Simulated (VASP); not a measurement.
# ZrSiRu (P-62m) in VASP: further runs, part 3 of 3

VASP 6.6.1. The steps go on from the part before.

## Step 6: Relaxation of shape and atoms at fixed volume, PBEsol (volume scaled by 0.91)

The input, INCAR:

```
ALGO = Fast
EDIFF = 1E-6
EDIFFG = -0.01
ENCUT = 600
GGA = PS
IBRION = 2
ISIF = 4
ISMEAR = 0
LASPH = True
LCHARG = False
LREAL = False
LWAVE = False
NELM = 60
NSW = 50
PREC = Accurate
SIGMA = 0.1
```

The input, KPOINTS:

```
k-points
0
Gamma
  6 6 10
```

The input, POSCAR:

```
ZrSiRu
1.0
    6.4421025672      0.0000000000      0.0000000000
   -3.2210512836      5.5790244770      0.0000000000
    0.0000000000      0.0000000000      3.5515877558
Zr Si Ru
3 3 3
Direct
    0.5856442051      0.0000000000      0.5000000000
    0.4143557949      0.4143557949      0.5000000000
    0.0000000000      0.5856442051      0.5000000000
    0.0000000000      0.0000000000      0.5000000000
    0.3333333333      0.6666666667      0.0000000000
    0.6666666667      0.3333333333      0.0000000000
    0.2454643324      0.0000000000      0.0000000000
    0.7545356676      0.7545356676      0.0000000000
    0.0000000000      0.2454643324      0.0000000000
```

Potentials or basis: VASP PAW PBE potentials, release 64 (Zr_sv, Si, Ru_pv).

Started as:

```
cat potpaw_PBE.64/Zr_sv/POTCAR potpaw_PBE.64/Si/POTCAR potpaw_PBE.64/Ru_pv/POTCAR > POTCAR
mpirun -np 1 vasp_std > vasp.out
```

OUTCAR:

```text
EDIFF = 1E-6
   EDIFFG = -0.01
   ENCUT = 600
   GGA = PS
   IBRION = 2
   ISIF = 4
   ISMEAR = 0
   LASPH = True
   LREAL = False
   NELM = 60
   NSW = 50
   PREC = Accurate

 ion  position               nearest neighbor table
   1  0.586  0.000  0.500-   6 2.63   6 2.63   5 2.63   5 2.63   4 2.67   7 2.82   7 2.82   9 2.93
                             8 2.93   8 2.93   9 2.93   2 3.36   3 3.36   2 3.36   3 3.36
   2  0.414  0.414  0.500-   6 2.63   6 2.63   5 2.63   5 2.63   4 2.67   8 2.82   8 2.82   9 2.93
                             9 2.93   7 2.93   7 2.93   3 3.36   3 3.36   1 3.36   1 3.36
   3  0.000  0.586  0.500-   5 2.63   5 2.63   6 2.63   6 2.63   4 2.67   9 2.82   9 2.82   8 2.93
                             8 2.93   7 2.93   7 2.93   2 3.36   2 3.36   1 3.36   1 3.36
   4  0.000  0.000  0.500-   7 2.38   7 2.38   9 2.38   8 2.38   8 2.38   9 2.38   1 2.67   2 2.67
                             3 2.67
   5  0.333  0.667  0.000-   7 2.48   9 2.48   8 2.48   3 2.63   3 2.63   1 2.63   1 2.63   2 2.63
                             2 2.63
   6  0.667  0.333  0.000-   9 2.48   7 2.48   8 2.48   1 2.63   1 2.63   3 2.63   3 2.63   2 2.63
                             2 2.63
   7  0.245  0.000  0.000-   4 2.38   4 2.38   5 2.48   6 2.48   9 2.74   8 2.74   1 2.82   1 2.82
                             3 2.93   2 2.93   3 2.93   2 2.93
   8  0.755  0.755  0.000-   4 2.38   4 2.38   5 2.48   6 2.48   7 2.74   9 2.74   2 2.82   2 2.82
                             3 2.93   3 2.93   1 2.93   1 2.93
   9  0.000  0.245  0.000-   4 2.38   4 2.38   6 2.48   5 2.48   7 2.74   8 2.74   3 2.82   3 2.82
                             2 2.93   2 2.93   1 2.93   1 2.93

  LATTYP: Found a hexagonal cell.
 ALAT       =     6.4421025672
 C/A-ratio  =     0.5513087876

  Lattice vectors:

 A1 = (   6.4421025672,   0.0000000000,   0.0000000000)
 A2 = (  -3.2210512836,   5.5790244770,   0.0000000000)
 A3 = (   0.0000000000,   0.0000000000,   3.5515877558)

Analysis of symmetry for initial positions (statically):
=====================================================================
 Subroutine PRICEL returns:
 Original cell was already a primitive cell.

 Routine SETGRP: Setting up the symmetry group for a
 hexagonal supercell.

[... 159 lines left out ...]
   AEXX    =    0.0000 exact exchange contribution
   IVDW    =     0    specifies the selected vdW correction
   LEPSILON=     F    determine dielectric tensor
   LRPA    =     F    only Hartree local field effects (RPA)
 conjugate gradient relaxation of ions
 non-spin polarized calculation
 RMM-DIIS sequential band-by-band and
 Gauss-broadening in eV      SIGMA  =   0.10
  energy-cutoff  :      600.00
  volume of cell :      127.65
 maximum number of plane-waves:      4278
 NGX is ok and might be reduce to    54
   NGX = 25   NGY = 25   NGZ = 15

--------------------------------------- Ionic step        1  -------------------------------------------

 number of electron      90.0000005 magnetization

 Free energy of the ion-electron system (eV)
  ---------------------------------------------------
  ext. energy  EPLUGINS =         0.00000000
  ---------------------------------------------------
  free energy    TOTEN  =       -82.94157847 eV

  energy without entropy =      -82.91034612  energy(sigma->0) =      -82.92596230

------------------------ aborting loop because EDIFF is reached ----------------------------------------

  FORCE on cell =-STRESS in cart. coord.  units (eV):
  Direction    XX          YY          ZZ          XY          YZ          ZX
  --------------------------------------------------------------------------------------
  -------------------------------------------------------------------------------------
  Total       19.3298311     19.3298311     18.8470447      0.0000000     -0.0000000      0.0000000
  in kB      242.6220063    242.6220063    236.5622219      0.0000000     -0.0000000      0.0000000
  external PRESSURE =     240.6020781 kB  Pullay stress =       0.0000000 kB
[... 245 lines left out ...]
--------------------------------------- Ionic step        7  -------------------------------------------

 number of electron      90.0000004 magnetization

 Free energy of the ion-electron system (eV)
  ---------------------------------------------------
  ext. energy  EPLUGINS =         0.00000000
  ---------------------------------------------------
  free energy    TOTEN  =       -82.94277560 eV

  energy without entropy =      -82.91161668  energy(sigma->0) =      -82.92719614

 E-fermi :  12.5285     XC(G=0): -12.9920

 val. band max:       12.5125917330   @ k =   0.1667   0.1667   0.4000
 cond. band min:      12.5299200099   @ k =   0.3333   0.1667   0.4000
 fundamental gap:      0.0173282769
 Fermi energy:        12.5284933589

 k-point     1 :       0.0000    0.0000    0.0000
  band No.  band energies     occupation
      1     -35.8367      2.00000
      2     -35.7943      2.00000
      3     -35.7943      2.00000
      4     -30.4256      2.00000
      5     -30.2053      2.00000
      6     -30.2053      2.00000
[... 1357 lines left out ...]
     53      15.2596      0.00000
     54      15.3908      0.00000

 [... further k-points ...]
[... 5 lines left out ...]
  --------------------------------------------------------------------------------------
  -------------------------------------------------------------------------------------
  Total       19.0761679     19.0761679     19.0794567      0.0000000     -0.0000000     -0.0000000
  in kB      239.4381044    239.4381044    239.4793851      0.0000000     -0.0000000     -0.0000000
  external PRESSURE =     239.4518646 kB  Pullay stress =       0.0000000 kB
[... 24 lines left out ...]
  FREE ENERGIE OF THE ION-ELECTRON SYSTEM (eV)
  ---------------------------------------------------
  free  energy   TOTEN  =       -82.9427756012 eV

  energy  without entropy=      -82.9116166772  energy(sigma->0) =      -82.92719614

 reached required accuracy - stopping structural energy minimisation
```

OSZICAR:

```text
N       E                     dE             d eps       ncg     rms          rms(c)
DAV:   1     0.106295454816E+04    0.10630E+04   -0.54159E+04  4536   0.191E+03
DAV:   2    -0.121067367693E+02   -0.10751E+04   -0.10513E+04  4764   0.546E+02
DAV:   3    -0.832257760197E+02   -0.71119E+02   -0.69372E+02  6704   0.118E+02
[... 61 lines left out ...]
       N       E                     dE             d eps       ncg     rms          rms(c)
DAV:   1    -0.829427561795E+02   -0.63215E-05   -0.10598E-02  4632   0.574E-01    0.213E-02
RMM:   2    -0.829427742023E+02   -0.18023E-04   -0.26760E-04  4909   0.982E-02    0.988E-03
RMM:   3    -0.829427749491E+02   -0.74683E-06   -0.34091E-05  5509   0.273E-02    0.430E-03
RMM:   4    -0.829427756012E+02   -0.65205E-06   -0.80184E-06  4849   0.114E-02
   7 F= -.82942776E+02 E0= -.82927196E+02  d E =-.263078E-04
```

CONTCAR:

```text
ZrSiRu
   1.00000000000000
     6.4503022735513289    0.0000000000000000    0.0000000000000000
    -3.2251511367756645    5.5861256310214529    0.0000000000000000
    -0.0000000000000000   -0.0000000000000000    3.5425638479685291
  Zr              Si              Ru
     3     3     3
Direct
     0.5857811075020060    1.0000000000000000    0.5000000000000000
     0.4142188924979939    0.4142188924979940    0.5000000000000000
     1.0000000000000000    0.5857811075020060    0.5000000000000000
     0.0000000000000000    1.0000000000000000    0.5000000000000000
     0.3333333332999970    0.6666666667000030    0.0000000000000000
     0.6666666667000030    0.3333333332999970    0.0000000000000000
     0.2460310872982018    1.0000000000000000    0.0000000000000000
     0.7539689127017981    0.7539689127017982    1.0000000000000000
     0.0000000000000000    0.2460310872982018    0.0000000000000000

  0.00000000E+00  0.00000000E+00  0.00000000E+00
  0.00000000E+00  0.00000000E+00  0.00000000E+00
  0.00000000E+00  0.00000000E+00  0.00000000E+00
  0.00000000E+00  0.00000000E+00  0.00000000E+00
  0.00000000E+00  0.00000000E+00  0.00000000E+00
  0.00000000E+00  0.00000000E+00  0.00000000E+00
  0.00000000E+00  0.00000000E+00  0.00000000E+00
  0.00000000E+00  0.00000000E+00  0.00000000E+00
  0.00000000E+00  0.00000000E+00  0.00000000E+00
```

Wall time 19 min (1 thread of Intel Xeon 6975P-C (Granite Rapids), shared host); peak memory 0.48 GiB.

What came out:

```yaml
Free_energy: -82.9428 eV
Energy_gained_by_relaxing: 0.1 meV/atom
Ionic_steps: 7
Pressure_after_relaxing: 23.9 GPa
Largest_force_after_relaxing: 0.004 eV/Å
Band_gap_on_the_k_mesh: zero (band 45 reaches 13.34 eV, above the bottom of band 46 at 11.86 eV)
```

Forces in eV/Å, atoms in the order of the input:
```
Zr   0.004  0.000  0.000
Zr  -0.002 -0.004  0.000
Zr  -0.002  0.004  0.000
Si   0.000  0.000  0.000
Si   0.000  0.000  0.000
Si   0.000  0.000  0.000
Ru   0.002  0.000  0.000
Ru  -0.001 -0.002  0.000
Ru  -0.001  0.002  0.000
```

The path:
| step | energy change (eV) | largest force (eV/Å) | pressure (GPa) | volume (Å³) |
| --- | --- | --- | --- | --- |
| 1 | 0.0000 | 0.1089 | 24.06 | 127.65 |
| 2 | -0.0010 | 0.0511 | 23.95 | 127.65 |
| 3 | -0.0010 | 0.0193 | 23.97 | 127.65 |
| 4 | -0.0012 | 0.0145 | 23.96 | 127.65 |
| 5 | -0.0012 | 0.0156 | 23.96 | 127.65 |
| 6 | -0.0012 | 0.0152 | 23.98 | 127.65 |
| 7 | -0.0012 | 0.0044 | 23.95 | 127.65 |

Final structure:
```
Zr Si Ru
1.0
     6.45030    0.00000    0.00000
    -3.22515    5.58613    0.00000
     0.00000    0.00000    3.54256
Zr Si Ru
3 3 3
Direct
  0.58578 0.00000 0.50000
  0.41422 0.41422 0.50000
  0.00000 0.58578 0.50000
  0.00000 0.00000 0.50000
  0.33333 0.66667 0.00000
  0.66667 0.33333 0.00000
  0.24603 0.00000 0.00000
  0.75397 0.75397 0.00000
  0.00000 0.24603 0.00000
```

Caveat: the cell differs from its parent crystal (volume scaled by 0.91); the PAW data sets were made with another functional, which shifts forces and pressure a little.

## Step 7: Summary

| task | cell | k mesh | cutoff (eV) | gap on the mesh (eV) | pressure (GPa) |
| --- | --- | --- | --- | --- | --- |
| single point | a = 6.646, b = 6.646, c = 3.665 Å, angles 90.0, 90.0, 120.0°, 9 atoms | 6 × 6 × 6 | 520 | none | 0.2 |
| single point | a = 6.512, b = 6.512, c = 3.590 Å, angles 90.0, 90.0, 120.0°, 9 atoms | 6 × 6 × 10 | 520 | none | 14.8 |
| single point | a = 6.574, b = 6.574, c = 3.636 Å, angles 90.0, 90.0, 120.0°, 9 atoms | 6 × 6 × 10 | 520 | none | 6.9 |
| single point | a = 6.635, b = 6.635, c = 3.679 Å, angles 90.0, 90.0, 120.0°, 9 atoms | 6 × 6 × 10 | 520 | none | 0.2 |
| relaxation of shape and atoms at fixed volume | relaxed from a = 6.442, b = 6.442, c = 3.552 Å, angles 90.0, 90.0, 120.0°, 9 atoms | 6 × 6 × 10 | 600 | none | 23.9 |

Alike in all rows: level PBEsol; potentials or basis VASP PAW PBE potentials, release 64 (Zr_sv, Si, Ru_pv); no spin polarisation; smearing gaussian 0.1 eV.

Caveats: the PAW data sets were made with another functional, which shifts forces and pressure a little.

Total energies depend on the potentials used, so only differences within one code and one set of settings carry meaning.
